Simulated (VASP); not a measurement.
# TlPd3 (I4/mmm) in VASP: notebook, part 3 of 3

VASP 6.6.1.

### 5 Electric field gradients, PBEsol (zz strain of -1 %)

INCAR reads:

```
  PREC = Accurate
  ENCUT = 520
  EDIFF = 1E-8
  ISMEAR = -1
  SIGMA = 0.08
  LREAL = False
  LASPH = True
  NELM = 80
  ALGO = Normal
  ISIF = 2
  LWAVE = False
  LCHARG = False
  GGA = PS
  LEFG = True
  NBANDS = 30
```

KPOINTS reads:

```
Automatic mesh
0
Gamma
  12 12 12
```

POSCAR reads:

```
TlPd3
1.0
   -2.0730000000      2.0730000000      3.7110150000
    2.0730000000     -2.0730000000      3.7110150000
    2.0730000000      2.0730000000     -3.7110150000
Tl Pd
1 3
Direct
    0.0000000000      0.0000000000      0.0000000000
    0.7500000000      0.2500000000      0.5000000000
    0.2500000000      0.7500000000      0.5000000000
    0.5000000000      0.5000000000      0.0000000000
```

Potentials or basis: VASP PAW PBE potentials, release 64 (Tl_d, Pd).

The run is started by

```bash
$ cat potpaw_PBE.64/Tl_d/POTCAR potpaw_PBE.64/Pd/POTCAR > POTCAR
$ mpirun -np 1 vasp_std > vasp.out
```

OUTCAR:

```text
PREC = Accurate
   ENCUT = 520
   EDIFF = 1E-8
   ISMEAR = -1
   LREAL = False
   LASPH = True
   NELM = 80
   ISIF = 2
   GGA = PS

 ion  position               nearest neighbor table
   1  0.000  0.000  0.000-   2 2.78   3 2.78   2 2.78   3 2.78   2 2.78   3 2.78   2 2.78   3 2.78
                             4 2.93   4 2.93   4 2.93   4 2.93   4 3.71   4 3.71
   2  0.750  0.250  0.500-   4 2.78   1 2.78   4 2.78   1 2.78   1 2.78   4 2.78   1 2.78   4 2.78
                             3 2.93   3 2.93   3 2.93   3 2.93
   3  0.250  0.750  0.500-   1 2.78   4 2.78   1 2.78   4 2.78   1 2.78   4 2.78   1 2.78   4 2.78
                             2 2.93   2 2.93   2 2.93   2 2.93
   4  0.500  0.500  0.000-   3 2.78   2 2.78   3 2.78   2 2.78   2 2.78   3 2.78   2 2.78   3 2.78
                             1 2.93   1 2.93   1 2.93   1 2.93   1 3.71   1 3.71

  LATTYP: Found a body centered tetragonal cell.
 ALAT       =     4.1460000000
 C/A-ratio  =     1.7901664255

  Lattice vectors:

 A1 = (  -2.0730000000,   2.0730000000,   3.7110150000)
 A2 = (   2.0730000000,  -2.0730000000,   3.7110150000)
 A3 = (   2.0730000000,   2.0730000000,  -3.7110150000)

Analysis of symmetry for initial positions (statically):
=====================================================================
 Subroutine PRICEL returns:
 Original cell was already a primitive cell.

 Routine SETGRP: Setting up the symmetry group for a
 body centered tetragonal supercell.

 Subroutine GETGRP returns: Found 16 space group operations
 (whereof 16 operations were pure point group operations)
 out of a pool of 16 trial point group operations.

The static configuration has the point symmetry D_4h.

Analysis of symmetry for dynamics (positions and initial velocities):
=====================================================================
 Subroutine PRICEL returns:
 Original cell was already a primitive cell.

 Routine SETGRP: Setting up the symmetry group for a
 body centered tetragonal supercell.

 Subroutine GETGRP returns: Found 16 space group operations
 (whereof 16 operations were pure point group operations)
 out of a pool of 16 trial point group operations.

The dynamic configuration has the point symmetry D_4h.

 Subroutine INISYM returns: Found 16 space group operations
 (whereof 16 operations are pure point group operations),
 and found     1 'primitive' translations

----------------------------------------------------------------------------------------

                                     Primitive cell

  volume of cell :      63.7898

  direct lattice vectors                    reciprocal lattice vectors
    -2.073000000  2.073000000  3.711015000     0.000000000  0.241196334  0.134734028
     2.073000000 -2.073000000  3.711015000     0.241196334  0.000000000  0.134734028
     2.073000000  2.073000000 -3.711015000     0.241196334  0.241196334  0.000000000

  length of vectors
     4.729301252  4.729301252  4.729301252     0.276276908  0.276276908  0.341103126

  position of ions in fractional coordinates (direct lattice)
     0.000000000  0.000000000  0.000000000
     0.750000000  0.250000000  0.500000000
     0.250000000  0.750000000  0.500000000
[... 97 lines left out ...]
   IALGO  =     38    algorithm
   IMIX   =      4    mixing-type and parameters
     AMIX     =   0.40;   BMIX     =  1.00
     AMIX_MAG =   1.60;   BMIX_MAG =  1.00
  volume/ion in A,a.u.               =      15.95       107.62
  Fermi-wavevector in a.u.,A,eV,Ry     =   1.435425  2.712560 28.034061  2.060445
  Thomas-Fermi vector in A             =   2.554725
   LORBIT       =      0    0 simple, 1 ext, 2 COOP (PROOUT), +10 PAW based schemes
   GGA     = PS    functional components
   LHFCALC =     F    Hartree Fock is set to
   AEXX    =    0.0000 exact exchange contribution
   IVDW    =     0    specifies the selected vdW correction
   LEPSILON=     F    determine dielectric tensor
   LRPA    =     F    only Hartree local field effects (RPA)
 non-spin polarized calculation
  energy-cutoff  :      520.00
  volume of cell :       63.79
 maximum number of plane-waves:      1738
   NGX = 17   NGY = 17   NGZ = 17

 number of electron      43.0000004 magnetization

 Free energy of the ion-electron system (eV)
  ---------------------------------------------------
  ext. energy  EPLUGINS =         0.00000000
  ---------------------------------------------------
  free energy    TOTEN  =       -21.42873739 eV

  energy without entropy =      -21.39536832  energy(sigma->0) =      -21.41205285

 E-fermi :   9.9620     XC(G=0): -13.0703

 val. band max:        9.9580915968   @ k =   0.4167   0.2500   0.1667
 cond. band min:       9.9739752735   @ k =   0.3333   0.0833   0.0833
 fundamental gap:      0.0158836767
 Fermi energy:         9.9620071081

 k-point     1 :       0.0000    0.0000    0.0000
  band No.  band energies     occupation
      1      -1.4556      2.00000
      2      -1.4294      2.00000
      3      -1.4091      2.00000
      4      -1.4088      2.00000
      5      -1.4088      2.00000
      6       0.3459      2.00000
[... 781 lines left out ...]
     29      21.0179      0.00000
     30      21.8442      0.00000

 [... further k-points ...]

------------------------ aborting loop because EDIFF is reached ----------------------------------------

  FORCE on cell =-STRESS in cart. coord.  units (eV):
  Direction    XX          YY          ZZ          XY          YZ          ZX
  --------------------------------------------------------------------------------------
  -------------------------------------------------------------------------------------
  Total        0.5681570      0.5681570      0.8660053      0.0000000      0.0000000      0.0000000
  in kB       14.2701210     14.2701210     21.7510300      0.0000000      0.0000000      0.0000000
  external PRESSURE =      16.7637574 kB  Pullay stress =       0.0000000 kB

 VOLUME and BASIS-vectors are now :
 -----------------------------------------------------------------------------
  energy-cutoff  :      520.00
  volume of cell :       63.79
      direct lattice vectors                 reciprocal lattice vectors
    -2.073000000  2.073000000  3.711015000     0.000000000  0.241196334  0.134734028
     2.073000000 -2.073000000  3.711015000     0.241196334  0.000000000  0.134734028
     2.073000000  2.073000000 -3.711015000     0.241196334  0.241196334  0.000000000

 POSITION                                       TOTAL-FORCE (eV/Angst)
 -----------------------------------------------------------------------------------
      0.00000      0.00000      0.00000        -0.000000     -0.000000      0.000000
      0.00000      2.07300      1.85551         0.000000      0.000000     -0.000000
      2.07300      0.00000      1.85551        -0.000000     -0.000000      0.000000
      0.00000      0.00000      3.71102        -0.000000     -0.000000      0.000000
 -----------------------------------------------------------------------------------
    total drift:                               -0.000000      0.000000      0.000000

  FREE ENERGIE OF THE ION-ELECTRON SYSTEM (eV)
  ---------------------------------------------------
  free  energy   TOTEN  =       -21.4287373914 eV

  energy  without entropy=      -21.3953683157  energy(sigma->0) =      -21.41205285

 Electric field gradients (V/A^2)
---------------------------------------------------------------------
 ion       V_xx      V_yy      V_zz      V_xy      V_xz      V_yz
---------------------------------------------------------------------
   1      17.653    17.653   -35.305     0.001     0.001     0.001
   2      -9.120    -9.120    18.241     0.000     0.000     0.000
   3      -9.120    -9.120    18.241     0.000     0.000     0.000
   4      13.023    13.023   -26.046     0.001     0.000     0.000
---------------------------------------------------------------------

 Electric field gradients after diagonalization (V/A^2)
 (convention: |V_zz| > |V_xx| > |V_yy|)
----------------------------------------------------------------------
 ion       V_xx      V_yy      V_zz     asymmetry (V_yy - V_xx)/ V_zz
----------------------------------------------------------------------
   1      17.654    17.652   -35.305       0.000
   2      -9.121    -9.120    18.241       0.000
   3      -9.121    -9.120    18.241       0.000
   4      13.023    13.022   -26.046       0.000
----------------------------------------------------------------------

           NMR quadrupolar parameters

 Cq : quadrupolar parameter    Cq=e*Q*V_zz/h
 eta: asymmetry parameters     (V_yy - V_xx)/ V_zz
 Q  : nuclear electric quadrupole moment in mb (millibarn)
----------------------------------------------------------------------
 ion       Cq(MHz)       eta       Q (mb)
----------------------------------------------------------------------
   1      -0.085       0.000       1.000
   2       0.044       0.000       1.000
   3       0.044       0.000       1.000
   4      -0.063       0.000       1.000
----------------------------------------------------------------------
```

OSZICAR:

```text
N       E                     dE             d eps       ncg     rms          rms(c)
DAV:   1     0.281955528868E+03    0.28196E+03   -0.22000E+04  9796   0.139E+03
DAV:   2    -0.145824162023E+02   -0.29654E+03   -0.28290E+03 10302   0.339E+02
DAV:   3    -0.221677308589E+02   -0.75853E+01   -0.75195E+01 11240   0.571E+01
DAV:   4    -0.222227127598E+02   -0.54982E-01   -0.54971E-01 10800   0.478E+00
DAV:   5    -0.222235200103E+02   -0.80725E-03   -0.80724E-03 11342   0.638E-01    0.161E+01
DAV:   6    -0.215366145815E+02    0.68691E+00   -0.18843E+00 10794   0.103E+01    0.824E+00
DAV:   7    -0.214567090360E+02    0.79906E-01   -0.28240E-01 10596   0.537E+00    0.480E+00
DAV:   8    -0.214434051317E+02    0.13304E-01   -0.18886E-01 10928   0.472E+00    0.185E+00
DAV:   9    -0.214299945101E+02    0.13411E-01   -0.66328E-02 10614   0.265E+00    0.362E-01
DAV:  10    -0.214287459187E+02    0.12486E-02   -0.47971E-03 10710   0.645E-01    0.502E-02
DAV:  11    -0.214287434602E+02    0.24585E-05   -0.27660E-04 11226   0.129E-01    0.233E-02
DAV:  12    -0.214287372758E+02    0.61845E-05   -0.32284E-05 11024   0.549E-02    0.439E-03
DAV:  13    -0.214287374686E+02   -0.19287E-06   -0.10188E-06 11058   0.931E-03    0.147E-03
DAV:  14    -0.214287374206E+02    0.48047E-07   -0.63365E-08 11160   0.240E-03    0.455E-04
DAV:  15    -0.214287373910E+02    0.29569E-07   -0.80875E-09  6108   0.647E-04    0.157E-04
DAV:  16    -0.214287373914E+02   -0.35880E-09   -0.87404E-10  5766   0.209E-04
   1 F= -.21428737E+02 E0= -.21412053E+02  d E =-.333691E-01
```

It took 2.5 min on 1 thread of Intel Xeon 6975P-C (Granite Rapids), shared host; peak memory 0.41 GiB.

What came out:

```
Free energy                             : -21.4287 eV
Pressure                                : 1.7 GPa
Band gap on the k mesh                  : zero (an odd number of electrons rules out a gap without spin polarisation)
Largest electric field gradient by atom : Tl -35.3; Pd +18.2, -26.0 (each value once) V/Å²
```

Stress tensor (GPa, compression positive):
```
1.43 0.00 0.00
0.00 1.43 0.00
0.00 0.00 2.18
```

Electric field gradients, principal values (V/Å²):
| atom | least | middle | greatest (by size) |
| --- | --- | --- | --- |
| 1 Tl | 17.652 | 17.654 | -35.305 |
| 2 Pd | -9.120 | -9.121 | 18.241 |
| 3 Pd | -9.120 | -9.121 | 18.241 |
| 4 Pd | 13.022 | 13.023 | -26.046 |

Caveat: the cell differs from its parent crystal (zz strain of -1 %); without QUAD_EFG the Cq values of the log hold for a quadrupole moment of 1 mb, not for the nuclei; the PAW data sets were made with another functional, which shifts forces and pressure a little; spin-orbit coupling is left out, which moves the levels of the heavy elements.

### 6 Electric field gradients, PBEsol (zz strain of +1 %)

INCAR reads:

```
ALGO = Normal
EDIFF = 1E-8
ENCUT = 520
GGA = PS
ISIF = 2
ISMEAR = -1
LASPH = True
LCHARG = False
LEFG = True
LREAL = False
LWAVE = False
NBANDS = 30
NELM = 80
PREC = Accurate
SIGMA = 0.08
```

KPOINTS reads:

```
k-points
0
Gamma
  12 12 12
```

POSCAR reads:

```
TlPd3
1.0
   -2.0730000000      2.0730000000      3.7859850000
    2.0730000000     -2.0730000000      3.7859850000
    2.0730000000      2.0730000000     -3.7859850000
Tl Pd
1 3
Direct
    0.0000000000      0.0000000000      0.0000000000
    0.7500000000      0.2500000000      0.5000000000
    0.2500000000      0.7500000000      0.5000000000
    0.5000000000      0.5000000000      0.0000000000
```

Potentials or basis: VASP PAW PBE potentials, release 64 (Tl_d, Pd).

The run is started by

```bash
$ cat potpaw_PBE.64/Tl_d/POTCAR potpaw_PBE.64/Pd/POTCAR > POTCAR
$ mpirun -np 1 vasp_std > vasp.out
```

OUTCAR:

```text
EDIFF = 1E-8
   ENCUT = 520
   GGA = PS
   ISIF = 2
   ISMEAR = -1
   LASPH = True
   LREAL = False
   NELM = 80
   PREC = Accurate

 ion  position               nearest neighbor table
   1  0.000  0.000  0.000-   2 2.81   3 2.81   2 2.81   3 2.81   2 2.81   3 2.81   2 2.81   3 2.81
                             4 2.93   4 2.93   4 2.93   4 2.93   4 3.79   4 3.79
   2  0.750  0.250  0.500-   4 2.81   1 2.81   4 2.81   1 2.81   1 2.81   4 2.81   1 2.81   4 2.81
                             3 2.93   3 2.93   3 2.93   3 2.93
   3  0.250  0.750  0.500-   1 2.81   4 2.81   1 2.81   4 2.81   1 2.81   4 2.81   1 2.81   4 2.81
                             2 2.93   2 2.93   2 2.93   2 2.93
   4  0.500  0.500  0.000-   3 2.81   2 2.81   3 2.81   2 2.81   2 2.81   3 2.81   2 2.81   3 2.81
                             1 2.93   1 2.93   1 2.93   1 2.93   1 3.79   1 3.79

[... 1026 lines left out ...]
   1      16.793    16.793   -33.586     0.001     0.000     0.000
   2     -10.032   -10.032    20.064    -0.000    -0.000    -0.000
   3     -10.032   -10.032    20.064    -0.000    -0.000    -0.000
   4      12.951    12.951   -25.902    -0.000    -0.000    -0.000
---------------------------------------------------------------------

 Electric field gradients after diagonalization (V/A^2)
 (convention: |V_zz| > |V_xx| > |V_yy|)
----------------------------------------------------------------------
 ion       V_xx      V_yy      V_zz     asymmetry (V_yy - V_xx)/ V_zz
----------------------------------------------------------------------
   1      16.794    16.792   -33.586       0.000
   2     -10.032   -10.032    20.064       0.000
   3     -10.032   -10.032    20.064       0.000
   4      12.951    12.951   -25.902       0.000
----------------------------------------------------------------------

           NMR quadrupolar parameters

 Cq : quadrupolar parameter    Cq=e*Q*V_zz/h
 eta: asymmetry parameters     (V_yy - V_xx)/ V_zz
 Q  : nuclear electric quadrupole moment in mb (millibarn)
----------------------------------------------------------------------
 ion       Cq(MHz)       eta       Q (mb)
----------------------------------------------------------------------
   1      -0.081       0.000       1.000
   2       0.049       0.000       1.000
   3       0.049       0.000       1.000
   4      -0.063       0.000       1.000
----------------------------------------------------------------------
```

OSZICAR:

```text
N       E                     dE             d eps       ncg     rms          rms(c)
DAV:   1     0.279837933305E+03    0.27984E+03   -0.21947E+04  9780   0.139E+03
DAV:   2    -0.146342089125E+02   -0.29447E+03   -0.28114E+03 10314   0.337E+02
DAV:   3    -0.221557822464E+02   -0.75216E+01   -0.74562E+01 11280   0.565E+01
DAV:   4    -0.222099279226E+02   -0.54146E-01   -0.54134E-01 10728   0.471E+00
DAV:   5    -0.222107394703E+02   -0.81155E-03   -0.81154E-03 11316   0.637E-01    0.151E+01
DAV:   6    -0.215358255612E+02    0.67491E+00   -0.19168E+00 10644   0.103E+01    0.774E+00
DAV:   7    -0.214585981386E+02    0.77227E-01   -0.27441E-01 10572   0.524E+00    0.467E+00
DAV:   8    -0.214466205509E+02    0.11978E-01   -0.18755E-01 10898   0.469E+00    0.186E+00
DAV:   9    -0.214325003254E+02    0.14120E-01   -0.69734E-02 10656   0.272E+00    0.383E-01
DAV:  10    -0.214311942320E+02    0.13061E-02   -0.50002E-03 10668   0.662E-01    0.520E-02
DAV:  11    -0.214311897532E+02    0.44788E-05   -0.29872E-04 11214   0.134E-01    0.238E-02
DAV:  12    -0.214311830993E+02    0.66539E-05   -0.34539E-05 10950   0.572E-02    0.450E-03
DAV:  13    -0.214311833173E+02   -0.21803E-06   -0.10567E-06 11106   0.943E-03    0.151E-03
DAV:  14    -0.214311832668E+02    0.50517E-07   -0.58483E-08 11154   0.226E-03    0.464E-04
DAV:  15    -0.214311832385E+02    0.28318E-07   -0.78397E-09  6174   0.647E-04    0.160E-04
DAV:  16    -0.214311832362E+02    0.22324E-08   -0.89082E-10  5760   0.215E-04
   1 F= -.21431183E+02 E0= -.21413166E+02  d E =-.360338E-01
```

Wall time 2.9 min (1 thread of Intel Xeon 6975P-C (Granite Rapids), shared host); peak memory 0.41 GiB.

Results:

```yaml
Free_energy: -21.4312 eV
Pressure: -1.7 GPa
Band_gap_on_the_k_mesh: zero (an odd number of electrons rules out a gap without spin polarisation)
Largest_electric_field_gradient_by_atom: Tl -33.6; Pd +20.1, -25.9 (each value once) V/Å²
```

Levels at points of the mesh, in eV from the Fermi level:
| k point | band 17 | band 18 | band 19 | band 20 | band 21 | band 22 | band 23 | band 24 | band 25 | band 26 |
| --- | --- | --- | --- | --- | --- | --- | --- | --- | --- | --- |
| (0.00, 0.00, 0.00) | -1.05 | -0.87 | -0.78 | -0.78 | -0.27 | 2.35 | 3.54 | 5.71 | 5.71 | 7.05 |
| (0.50, 0.00, 0.00) | -1.56 | -1.47 | -1.46 | -1.40 | -0.53 | -0.19 | 2.74 | 3.77 | 6.31 | 6.56 |
| (0.50, 0.50, 0.00) | -1.61 | -1.09 | -0.87 | -0.66 | -0.57 | -0.57 | -0.41 | 0.90 | 3.42 | 5.25 |
| (0.50, 0.50, 0.50) | -1.08 | -1.01 | -0.50 | -0.31 | -0.31 | -0.27 | 0.69 | 0.69 | 5.40 | 7.55 |

Electric field gradients, principal values (V/Å²):
```tsv
atom	least	middle	greatest (by size)
1 Tl	16.792	16.794	-33.586
2 Pd	-10.032	-10.032	20.064
3 Pd	-10.032	-10.032	20.064
4 Pd	12.951	12.951	-25.902
```

Caveat: the cell differs from its parent crystal (zz strain of +1 %); without QUAD_EFG the Cq values of the log hold for a quadrupole moment of 1 mb, not for the nuclei; the PAW data sets were made with another functional, which shifts forces and pressure a little; spin-orbit coupling is left out, which moves the levels of the heavy elements.

### 7 The runs side by side

| cell | gap on the mesh (eV) | pressure (GPa) |
| --- | --- | --- |
| a = 4.727 Å, angles 128.4, 128.4, 76.1°, 4 atoms | none | 3.5 |
| a = 4.775 Å, angles 128.4, 128.4, 76.1°, 4 atoms | none | -1.7 |
| a = 4.759 Å, angles 128.4, 128.4, 76.1°, 4 atoms | none | -0.1 |
| a = 4.729 Å, angles 128.0, 128.0, 76.6°, 4 atoms | none | 1.7 |
| a = 4.788 Å, angles 128.7, 128.7, 75.5°, 4 atoms | none | -1.7 |

Alike in all rows: task electric field gradients; level PBEsol; potentials or basis VASP PAW PBE potentials, release 64 (Tl_d, Pd); no spin polarisation; k mesh 12 × 12 × 12; cutoff (eV) 520; smearing fermi-dirac 0.08 eV.

Caveats: the PAW data sets were made with another functional, which shifts forces and pressure a little; spin-orbit coupling is left out, which moves the levels of the heavy elements; the cell stands under pressure (at least some runs).

Absolute energies hang on the potentials; compare differences alone.

The gap in the log of VASP goes by the Fermi energy; the results here count the filled bands.